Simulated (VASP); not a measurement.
Cost and result of VASP (PAW) for the bulk modulus of MgO (rock salt). Static lattice, third-order Birch-Murnaghan fit over five volumes. The cost counts the five points of the equation of state, each on the mesh and cut-off of its row, so the ratios hold those differences too. With PBE it took about 30 core-seconds. The timings are rough (shared machines, no repeats); factors under 2 mean little.

Measured: 170 GPa at 0 K (as given by Daniel Mejia-Rodriguez et al., Physical Review B (2018), arXiv:1807.09216; 0 K value with the zero-point phonon effect removed). The errors are taken from unrounded values.

| level | k-mesh | cut-off (eV) | bulk modulus (GPa) | error (%) | cost over PBE |
|---|---|---|---|---|---|
| LDA | 11×11×11 | 520 | 179 | +5.3 | within a factor of 2 |
| PBEsol | 11×11×11 | 520 | 160 | -5.5 | within a factor of 2 |
| PBE | 11×11×11 | 520 | 152 | -10.7 | reference |
| r2SCAN | 11×11×11 | 520 | 170 | +0.3 | about 7 times |
| SCAN | 11×11×11 | 520 | 172 | +1.4 | about 7 times |
| PBE0 | 8×8×8 | 520 | 170 | -0.2 | ___ |

**Question.** Fill in the missing entry.

**Answer.** 
- PBE0, cost over PBE: about 100 times

Left out are levels that failed, ran on another kind of processor or have no fit band path; at most nine are shown.

The compound is MgO in the rock salt structure.
